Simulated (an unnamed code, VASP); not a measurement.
# Cross-check of Te2Au between VASP and the unnamed code

One calculation is typed for both programs; each brings its own data sets and cutoff. How far apart do they land? The cell is taken from a series of VASP runs on this material, whose earlier steps may have relaxed, scaled or displaced it; both programs get it as it stands.

Method: plane waves, with VASP 6.6.1 beside it; relaxation of cell and atoms at PBEsol, in the unnamed code.

## Step 1: Starting point

Symmetry: C2/m, No. 12, monoclinic system. Conventional cell: a = 7.188 Å, b = 4.151 Å, c = 5.093 Å, α = 90.00°, β = 90.01°, γ = 90.00°. Nearest to Au lie 6 Te at 2.79 to 2.82 Å. Nearest to Te lie 3 Au at 2.79 to 2.82 Å. Farther neighbours and most contacts between anions are not listed.

## Step 2: VASP: relaxation of cell and atoms, PBEsol

The relaxed volume is the usual yardstick between codes: its relative difference is about their pressure difference at one cell divided by the bulk modulus.

Lines of VASP's logs that name or quote its potential files are left out.

INCAR

```
SYSTEM = Te2Au
PREC = Accurate
ENCUT = 520
EDIFF = 1E-07
NELM = 100
ISMEAR = 1
SIGMA = 0.15
LREAL = .FALSE.
ALGO = Normal
GGA = PS
NBANDS = 17
LASPH = .TRUE.
LORBIT = 11
LWAVE = .FALSE.
LCHARG = .FALSE.
KPAR = 4
IBRION = 2
NSW = 50
ISIF = 3
EDIFFG = -0.005
```

POSCAR

```
Te2Au
1.0
    3.5940458712     -2.0756102918      0.0014486579
    3.5940458712      2.0756102918      0.0014486579
   -0.0009558021      0.0000000000      5.0927640787
Au Te
1 2
Direct
    0.0000000000      0.0000000000      0.0000000000
    0.3301126154      0.3301126154      0.7109408252
    0.6698873846      0.6698873846      0.2890591748
```

KPOINTS

```
Automatic mesh
0
Gamma
12 12 10
0 0 0
```

Potentials, in the order of the species: Au and Te (PBE family, release 64).

Run with:

```console
> mpirun -np 4 vasp_std
```

Numbers of over 12 decimals in the logs are rounded to 6 here.

What it wrote:

```text
[banner, memory and clock lines left out]
running    4 mpi-ranks, on    1 nodes
 distrk:  each k-point on    1 cores,    4 groups
 distr:  one band on    1 cores,    1 groups

 POSCAR found type information on POSCAR AuTe
 POSCAR found :  2 types and       3 ions
|                                                                             |
|               ----> ADVICE to this user running VASP <----                  |
|                                                                             |
|     You enforced a specific xc type in the INCAR file but a different       |
|     [... a line on the potential file left out ...]
|     I HOPE YOU KNOW WHAT YOU ARE DOING!                                     |
|                                                                             |

 LDA part: xc-table for (Slater+PW92), standard interpolation
 POSCAR, INCAR and KPOINTS ok, starting setup
 FFT: planning ... GRIDC
 FFT: planning ... GRID_SOFT
 FFT: planning ... GRID
 WAVECAR not read
 entering main loop
       N       E                     dE             d eps       ncg     rms          rms(c)
DAV:   1     0.110537946067E+03    0.11054E+03   -0.96482E+03 13596   0.113E+03
DAV:   2    -0.749187503700E+01   -0.11803E+03   -0.11522E+03 16920   0.209E+02
DAV:   3    -0.119228967160E+02   -0.44310E+01   -0.43860E+01 15833   0.411E+01
DAV:   4    -0.119796688395E+02   -0.56772E-01   -0.56742E-01 18022   0.501E+00
DAV:   5    -0.119807271789E+02   -0.10583E-02   -0.10583E-02 16723   0.588E-01    0.143E+01
DAV:   6    -0.113617533098E+02    0.61897E+00   -0.44593E+00 13958   0.204E+01    0.105E+01
DAV:   7    -0.112947645715E+02    0.66989E-01   -0.39482E-01 13914   0.657E+00    0.459E+00
DAV:   8    -0.112870972985E+02    0.76673E-02   -0.41894E-02 14734   0.122E+00    0.114E+00
DAV:   9    -0.112845913698E+02    0.25059E-02   -0.88475E-03 15004   0.961E-01    0.405E-01
DAV:  10    -0.112845537653E+02    0.37605E-04   -0.77946E-04 16011   0.180E-01    0.978E-02
DAV:  11    -0.112845353178E+02    0.18447E-04   -0.76200E-05 16349   0.729E-02    0.399E-02
DAV:  12    -0.112845333785E+02    0.19393E-05   -0.19521E-05 16109   0.385E-02    0.231E-02
DAV:  13    -0.112845329597E+02    0.41877E-06   -0.11332E-06 14987   0.842E-03    0.107E-02
DAV:  14    -0.112845328731E+02    0.86629E-07   -0.35327E-07 12451   0.495E-03
   1 F= -.11284533E+02 E0= -.11284221E+02  d E =-.112845E+02
 curvature:   0.00 expect dE= 0.000E+00 dE for cont linesearch  0.000E+00
 trial: gam= 0.00000 g(F)=  0.176E-05 g(S)=  0.737E-05 ort = 0.000E+00 (trialstep = 0.100E+01)
 search vector abs. value=  0.914E-05
 reached required accuracy - stopping structural energy minimisation
```

OUTCAR, selected parts (step 2):

```text
ion  position               nearest neighbor table
   1  0.000  0.000  0.000-   2 2.79   3 2.79   3 2.82   3 2.82   2 2.82   2 2.82
   2  0.330  0.330  0.711-   1 2.79   1 2.82   1 2.82   3 3.20   3 3.20   3 3.25
   3  0.670  0.670  0.289-   1 2.79   1 2.82   1 2.82   2 3.20   2 3.20   2 3.25

  LATTYP: Found a base centered monoclinic cell.
 ALAT       =     7.1880923263
 B/A-ratio  =     0.5775135314
 C/A-ratio  =     0.7085001051
 COS(beta)  =    -0.0002153931

 Subroutine GETGRP returns: Found  4 space group operations
 (whereof  4 operations were pure point group operations)

The static configuration has the point symmetry C_2h.

 Found    398 irreducible k-points:

   k-points           NKPTS =    398   k-points in BZ     NKDIM =    398   number of bands    NBANDS=     17

   dimension x,y,z NGX =    32 NGY =   32 NGZ =   40
   dimension x,y,z NGXF=    64 NGYF=   64 NGZF=   80

   ENCUT  =  520.0 eV  38.22 Ry    6.18 a.u.   7.72  7.72  9.47*2*pi/ulx,y,z

   NELECT =      23.0000    total number of electrons

 k-points in reciprocal lattice and weights: Automatic mesh
   0.00000000  0.00000000  0.00000000       0.001
   0.08333333  0.00000000  0.00000000       0.003
   0.16666667  0.00000000  0.00000000       0.003
   0.25000000 -0.00000000  0.00000000       0.003
   0.33333333 -0.00000000  0.00000000       0.003
   0.41666667  0.00000000 -0.00000000       0.003
   0.50000000 -0.00000000  0.00000000       0.001
   0.08333333  0.08333333  0.00000000       0.001
   0.16666667  0.08333333  0.00000000       0.003
[...]
-0.41666667  0.41666667  0.50000000       0.001
   0.50000000  0.50000000  0.50000000       0.001

 average (electrostatic) potential at core
       1 -66.1276       2 -86.8805       3 -86.8805

 E-fermi :   7.9127

 k-point     1 :       0.0000    0.0000    0.0000
  band No.  band energies     occupation
    ...
      8       4.1981      2.00000
      9       7.4086      2.00002
     10       7.5117      2.00103
     11       7.5978      2.01143
     12       7.6726      2.04604
     13       8.9818     -0.00000
     14      10.9027     -0.00000
     15      11.0697      0.00000
     16      13.6649      0.00000
     17      13.8694      0.00000

 k-point     2 :       0.0833    0.0000    0.0000
  band No.  band energies     occupation
    ...
      7       3.2575      2.00000
      8       4.1619      2.00000
      9       6.4979      2.00000
     10       6.8530      2.00000
     11       7.5838      2.00817
     12       8.2401     -0.00849
     13       9.4613     -0.00000
     14      11.1726      0.00000
     15      11.3809      0.00000
     16      13.3903      0.00000
    ...

 k-point     3 :       0.1667    0.0000    0.0000
  band No.  band energies     occupation
    ...
      7       3.2340      2.00000
      8       4.0194      2.00000
      9       5.4163      2.00000
     10       6.1808      2.00000
     11       6.9996      2.00000
     12       8.8394     -0.00000
     13       9.7131     -0.00000
     14      11.6485      0.00000
     15      11.9118      0.00000
     16      13.4471      0.00000
    ...

  Total        0.0091171     -0.0009269     -0.0024653      0.0000000      0.0000000     -0.0135737
  in kB        0.1922439     -0.0195446     -0.0519842      0.0000000      0.0000000     -0.2862183
  external PRESSURE =       0.0402384 kB  Pullay stress =       0.0000000 kB

  energy-cutoff  :      520.00
  volume of cell :       75.98
      direct lattice vectors                 reciprocal lattice vectors
     3.594045871 -2.075610292  0.001448658     0.139118971 -0.240893005  0.000026110
     3.594045871  2.075610292  0.001448658     0.139118971  0.240893005  0.000026110
    -0.000955802  0.000000000  5.092764079    -0.000079146  0.000000000  0.196357009

 POSITION                                       TOTAL-FORCE (eV/Angst)
 -----------------------------------------------------------------------------------
      0.00000      0.00000      0.00000        -0.000000      0.000000      0.000000
      2.37220      0.00000      3.62161         0.004000      0.000000      0.001502
      4.81494      0.00000      1.47405        -0.004000      0.000000     -0.001502
 -----------------------------------------------------------------------------------
    total drift:                                0.000000      0.000000     -0.000000

  FREE ENERGIE OF THE ION-ELECTRON SYSTEM (eV)
  ---------------------------------------------------
  free  energy   TOTEN  =       -11.2845328731 eV

  energy  without entropy=      -11.2835960564  energy(sigma->0) =      -11.28422060

 reached required accuracy - stopping structural energy minimisation

 total charge
# of ion       s       p       d       tot
------------------------------------------
    1        0.614   0.409   8.672   9.694
    2        1.418   1.809   0.062   3.289
    3        1.418   1.809   0.062   3.289
--------------------------------------------------
tot          3.451   4.026   8.795  16.271

[... 3 further parts left out ...]
```

CONTCAR:

```
Te2Au
   1.00000000000000
     3.5940458712000001   -2.0756102917999999    0.0014486579000000
     3.5940458712000001    2.0756102917999999    0.0014486579000000
    -0.0009558021000000    0.0000000000000000    5.0927640787000001
  Au              Te
     1     2
Direct
     0.0000000000000000    0.0000000000000000    0.0000000000000000
     0.3301126153999974    0.3301126153999974    0.7109408251999980
     0.6698873846000026    0.6698873846000026    0.2890591748000020
```

This run has no spin polarisation. Its electron count is odd, so without a moment it is a metal by construction.

## Step 3: unnamed code: relaxation of cell and atoms, PBEsol

The unnamed code runs on its default PAW (the set named soft_2) files.

The same cell, functional, mesh and smearing now go to the unnamed code, which takes its cutoff from its data sets.

input.yaml

```yaml
crystal:
  lattice:
    - [3.5940458712, -2.0756102918, 0.0014486579]
    - [3.5940458712, 2.0756102918, 0.0014486579]
    - [-0.0009558021, 0.0, 5.0927640787]
  atoms:
    - { symbol: Au, position: [0.0, 0.0, 0.0] }
    - { symbol: Te, position: [0.3301126154, 0.3301126154, 0.7109408252] }
    - { symbol: Te, position: [0.6698873846, 0.6698873846, 0.2890591748] }
hamiltonian:
  xc: pbesol
  pseudopotentials: { kind: paw }
kpoints:
  mp_grid: { grid: [12, 12, 10] }
scf:
  occupations: { method: methfessel_paxton, width: 0.15 }
relax:
  f_tol: 0.01
  max_steps: 60
  cell: { stress_tol: 0.05 }
output:
  forces: true
  stress: true
  write_density: true
  write_potential: true
  elf: true
  volumetric_format: npy
```

Run with:

```console
> dft run input.yaml --threads 4 --pin off --max-ram 9216MiB --backend cpu --events-out ev --progress --plain --runs-dir out
```

What it wrote:

```text
Engine: dft, x86_64-unknown-linux-gnu
Pseudopotentials: kind: paw
Pseudopotential: Au, paw, valence charge 19, recommended cutoff 420 eV (normal), Au.paw
Pseudopotential: Te, paw, valence charge 16, recommended cutoff 420 eV (normal), Te.paw
Functional definition: PBEsol
  exchange = pbesol_x
  correlation = pbesol_c
Crystal: 3 atoms, lattice volume = 75.982 Å³
Basis set: ecut = 420 eV, 1475 PW (Γ), exchange–correlation on 60×60×72 points (8 copies of the dense FFT grid, shifted against one another)
Bands: 31, of which v1, the nominal top of the filled ones, is band 26 counted from 1 (25 counted from 0)
Symmetry: 4 space group operations
Space group: C2/m (ITA 12), of the structure as read, at distance tolerance 4.2e-5 Å
k-points: 398 of 1440
Non-local potential: Au, projectors of the file, l = 0: 3, l = 1: 2, l = 2: 2, l = 3: 1
Non-local potential: Te, projectors of the file, l = 0: 2, l = 1: 2, l = 2: 2, l = 3: 2
PAW form: soft (Blöchl's): semilocal exchange-correlation on the pseudo side does not see the compensation charge
PAW frozen core: Au, regenerated for the run's functional, and the local potential with it (the file was generated under x = pbe(κ = 0.804, μ = 0.219515), c = pbe(β = 0.066725))
PAW frozen core: Te, regenerated for the run's functional, and the local potential with it (the file was generated under x = pbe(κ = 0.804, μ = 0.219515), c = pbe(β = 0.066725))
PAW one-centre angular grid: Au, 590 points (default); XC on 64 Gauss nodes
PAW one-centre angular grid: Te, 590 points (default); XC on 64 Gauss nodes
Initial density: superposition of atomic densities (neutral atoms: chi_scale 0, normalization atom), corrected by the library's trained network
Initial wavefunctions: pseudopotential atomic-orbital guess
Functional: x = pbesol(κ = 0.804, μ = 0.123457), c = pbesol(β = 0.046)
SCF iter   1: F=—  HF=-26810.421114 eV  |F-HF|=—  |Δ(HF+E_count)|=         —  Δρ=3.47e-3  dr2=8.96e-3  ethr=1.77e-3  ⟨swp⟩=6.3  Hψ=52051  notcnv=0
preconditioner: auto → LDOS  [metal: Δε(μ)=0.006 eV  Ē_g=9.514 eV  σ=0.150 eV  W_gap=0.03  n_scr=22 (ndim 8)  ℏωp=20.4 eV  f_vac=0.011  D(μ)=1.63/eV (n_scr^D=8)  β→1.0]
SCF iter   2: F=—  HF=-26810.419563 eV  |F-HF|=—  |Δ(HF+E_count)|=   1.55e-3  S|Δr|=    0.00e0  Δρ=2.16e-3  dr2=3.39e-3  ethr=1.76e-5  ⟨swp⟩=2.0  Hψ=25304  notcnv=0
preconditioner: auto → Kerker (q_TF=auto, 2.553 Å⁻¹)  [metal: Δε(μ)=0.006 eV  Ē_g=9.535 eV  σ=0.150 eV  W_gap=0.03  n_scr=22 (ndim 8)  ℏωp=20.4 eV  f_vac=0.007  D(μ)=1.64/eV (n_scr^D=8)  β→0.5]
SCF iter   3: F=—  HF=-26810.418027 eV  |F-HF|=—  |Δ(HF+E_count)|=   1.54e-3  S|Δr|=    0.00e0  Δρ=4.93e-4  dr2=1.89e-4  ethr=6.65e-6  ⟨swp⟩=2.1  Hψ=20626  notcnv=0
SCF iter   4: F=—  HF=-26810.418063 eV  |F-HF|=—  |Δ(HF+E_count)|=   3.56e-5  S|Δr|=    0.00e0  Δρ=1.26e-4  dr2=1.92e-5  ethr=3.71e-7  ⟨swp⟩=2.0  Hψ=20424  notcnv=0
SCF iter   5: F=—  HF=-26810.418063 eV  |F-HF|=—  |Δ(HF+E_count)|=   3.85e-7  S|Δr|=    0.00e0  Δρ=4.11e-5  dr2=2.48e-6  ethr=3.76e-8  ⟨swp⟩=2.0  Hψ=15873  notcnv=0
SCF iter   6: F=—  HF=-26810.418064 eV  |F-HF|=—  |Δ(HF+E_count)|=   1.52e-7  S|Δr|=    0.00e0  Δρ=1.50e-5  dr2=2.51e-7  ethr=4.86e-9  ⟨swp⟩=2.5  Hψ=18383  notcnv=0
SCF iter   7: F=-26810.418064 eV  HF=-26810.418064 eV  |F-HF|=2.06e-8  |Δ(HF+E_count)|=   1.00e-8  S|Δr|=    0.00e0  Δρ=6.02e-6  dr2=4.99e-8  ethr=1.96e-10  ⟨swp⟩=9.1  Hψ=77433  notcnv=0
SCF 1 converged in 7 iterations: F = -26810.418064 eV  dr2 = 4.99e-8
  greatest PAW one-centre occupation: 1.001 electrons in one spin orbital (limit 2), on the Au atom at site 0 (counted from 0), in its partial waves of l = 0
relax step   1: F+E_penalty+E_count = -26810.41806351 eV  Δ(F+E_penalty+E_count) = +0.000e0 eV  max|allowed force component| = 3.594e-3 eV/Å  Δτ_max = 0.0000 Å  P = +0.098 GPa  Ω = 75.982 Å³  (7 SCF iters, dr2 threshold 1.00e-7 eV, accepted)
[...]
relax step   2: F+E_penalty+E_count = -26810.41799746 eV  Δ(F+E_penalty+E_count) = +6.605e-5 eV  max|allowed force component| = 2.091e-3 eV/Å  Δτ_max = 0.0014 Å  P = -0.125 GPa  Ω = 76.194 Å³  energy of the carried Pulay correction = -5.205e-5 eV  (5 SCF iters, dr2 threshold 4.10e-8 eV, rejected (line search))
[...]
relax step   3: F+E_penalty+E_count = -26810.41807708 eV  Δ(F+E_penalty+E_count) = -1.358e-5 eV  max|allowed force component| = 2.587e-3 eV/Å  Δτ_max = 0.0006 Å  P = +0.003 GPa  Ω = 76.068 Å³  energy of the carried Pulay correction = -2.115e-5 eV  (8 SCF iters, accepted)
[...]
relax step   4: F+E_penalty+E_count = -26810.41809976 eV  Δ(F+E_penalty+E_count) = -2.268e-5 eV  max|allowed force component| = 2.588e-3 eV/Å  Δτ_max = 0.0000 Å  P = +0.003 GPa  Ω = 76.068 Å³  stress off target by 1.88e-2 GPa  SCF on the basis re-selected at this cell (its energy is not comparable with the rows above)  (3 SCF iters)
basis re-selected at this cell: Δ(F+E_penalty+E_count) = -2.268e-5 eV, ΔP = -0.000 GPa vs the last step (what re-selecting the basis moved, of the pressure what is left beyond the Pulay correction that the steps carried, after the strain that the cell walked since its last selection, with what the two solves' SCF thresholds leave and, on support functions, any second-order correction that the steps lacked; it is no m [...]
SCF converged after 3 iterations
Stability not checked: this state was not tested for a lower state beside it, because cold or Methfessel-Paxton smearing, or corrected tetrahedra, fill the levels in a way that the test cannot read (fill_not_monotonic; see scf.lower_state_search)
Free energy (F): -26810.418100 eV
Harris-Foulkes:  -26810.418100 eV  (|F-HF|=1.67e-10)
Internal energy: -26810.417050 eV  (E = F + TS)
E sigma→0 (E₀):  -26810.417837 eV
Entropy (-TS):   -0.001050 eV (-0.350 meV/atom)
Fermi energy:    12.902973 eV
--- Per-component energies (eV) ---
  E_band       = -768.120622
  E_kinetic    = 966.884440
  E_local      = -4525.538213  (includes V_loc(G=0)·N_el)
  E_nonlocal   = -539.813940
  E_hartree    = 2468.889147
  E_xc         = -474.452331
  E_vxc        = -484.436382  (∫ρ·V_xc dr)
  E_paw        = -18734.305623  (= ΣΔE_a)
  E_vpaw       = -1122.995715  (= ΣTr[D̂ρ^β])
  E_aug_tail   = 0.000908  (compensation charges beyond the density's cutoff)
  E_ewald      = -5973.140550
  E_core_change = 1.059109  (= ΣΔE_core)
  E_smearing   = -0.001050  (= −TS)
  E_closure    = -0.000000  (closes the sum)
  Σ components = -26810.418100   (vs F -26810.418100, Δ=0.00e0)
--- Forces (eV/Å), atoms counted from 1 ---
  atom   1  Au     0.00000000     0.00000000     0.00000000
  atom   2  Te     0.00258837     0.00000000     0.00003619
  atom   3  Te    -0.00258837    -0.00000000    -0.00003619
  max |Σ_I F_I| component: 0.00e0 eV/Å
--- Stress (GPa, compression-positive) ---
        0.011679      -0.000000      -0.012365
       -0.000000       0.000979      -0.000000
       -0.012365      -0.000000      -0.002633
  P = ⅓ Tr σ = 0.0033 GPa (0.033 kbar)
--- Band table (eV; the first three rows and the last of 398) ---
  k-point 0: bands = [... 22 lower, 12.3972, 12.5062, 12.5797, 12.6638, 13.9618, 15.8927, 16.0682, 18.6920, ... 1 higher]
  k-point 1: bands = [... 22 lower, 12.1343, 12.1450, 12.9669, 12.9780, 13.7612, 15.6357, 16.5319, 18.5975, ... 1 higher]
  k-point 2: bands = [... 22 lower, 11.8029, 11.8247, 13.1765, 13.4099, 13.4278, 15.6932, 17.0698, 18.3537, ... 1 higher]
  k-point 397: bands = [... 22 lower, 8.7256, 11.2012, 11.9411, 12.1451, 13.2742, 17.0113, 17.6578, 19.5662, ... 1 higher]
--- Relaxed structure (3 steps of the walk, 2 accepted, 1 SCFs on fresh bases) ---
  F+E_penalty+E_count = -26810.41809976 eV   max|allowed force component| = 2.588e-3 eV/Å   (the final SCF, on the basis selected at the relaxed cell)
  cell:  # Å, volume = 76.0684 Å³
    - [3.595556, -2.076797, 0.000865885]
    - [3.595556, 2.076797, 0.000865885]
    - [-0.00178228, -1.5796987886511536e-19, 5.093476]
  atoms:
    - { symbol: Au, position: [0, 0, 0] }
    - { symbol: Te, position: [0.330184, 0.330184, 0.711017] }
    - { symbol: Te, position: [0.669816, 0.669816, 0.288983] }
```

The job ended after 29 s (4 threads of Intel Xeon Platinum 8488C (Sapphire Rapids), shared host; peak memory 0.99 GiB; 1.9 min of CPU time).

## Step 4: Differences

Known differences besides the potentials themselves: both relaxations stop at a tolerance, which leaves soft axes loose, and VASP keeps its plane-wave basis; the data sets hold 51 valence electrons in the unnamed code (default PAW (the set named soft_2) files) and 23 in VASP; the cutoff is 420 eV in the unnamed code and 520 eV in VASP; the unnamed code makes its cores anew for this functional, VASP keeps those of its PBE data sets; the unnamed code adds a Pulay correction to the stress that steers its cell, VASP none. Total energies have different zeros and are not compared.

The two programs side by side:

| quantity | unnamed code | VASP | difference |
| --- | --- | --- | --- |
| volume (Å³) | 76.07 | 75.98 | +0.11 % |
| edge a after relaxation, in the typed setting (Å) | 4.152 | 4.150 | +0.05 % |
| edge c after relaxation, in the typed setting (Å) | 5.093 | 5.093 | +0.01 % |

The walks stopped with 0.00 GPa left in the unnamed code and 0.00 GPa in VASP; each walk ends within a tolerance, so the volume difference is uncertain by about these residues over the bulk modulus, most in soft cells.

## Step 5: Outcome

```json
{"difference in volume (relaxation of cell and atoms, PBEsol)": "0.11 %"}
```

**Reading.** The difference in volume is 0.11 % (relaxation of cell and atoms, PBEsol), within the 1.2 % picked in this series as the mark of a large difference, as far as the stopping tolerances let one tell. Such differences can come from data sets, numerical settings and the points named under the comparisons, not from the functional's error against experiment.

[Lines on the potential files, build, host, timing and source positions are cut from VASP's logs without a mark.]

[Logs are printed without paths, hosts, clocks, repeated set-up lines and the standing remarks that a program may print on its own settings, such as how far it seeks lower states.]

[Hosts, paths, dates, database ids (printed as entryN), source tags and the programs' standing remarks are cut or masked in the printed files.]
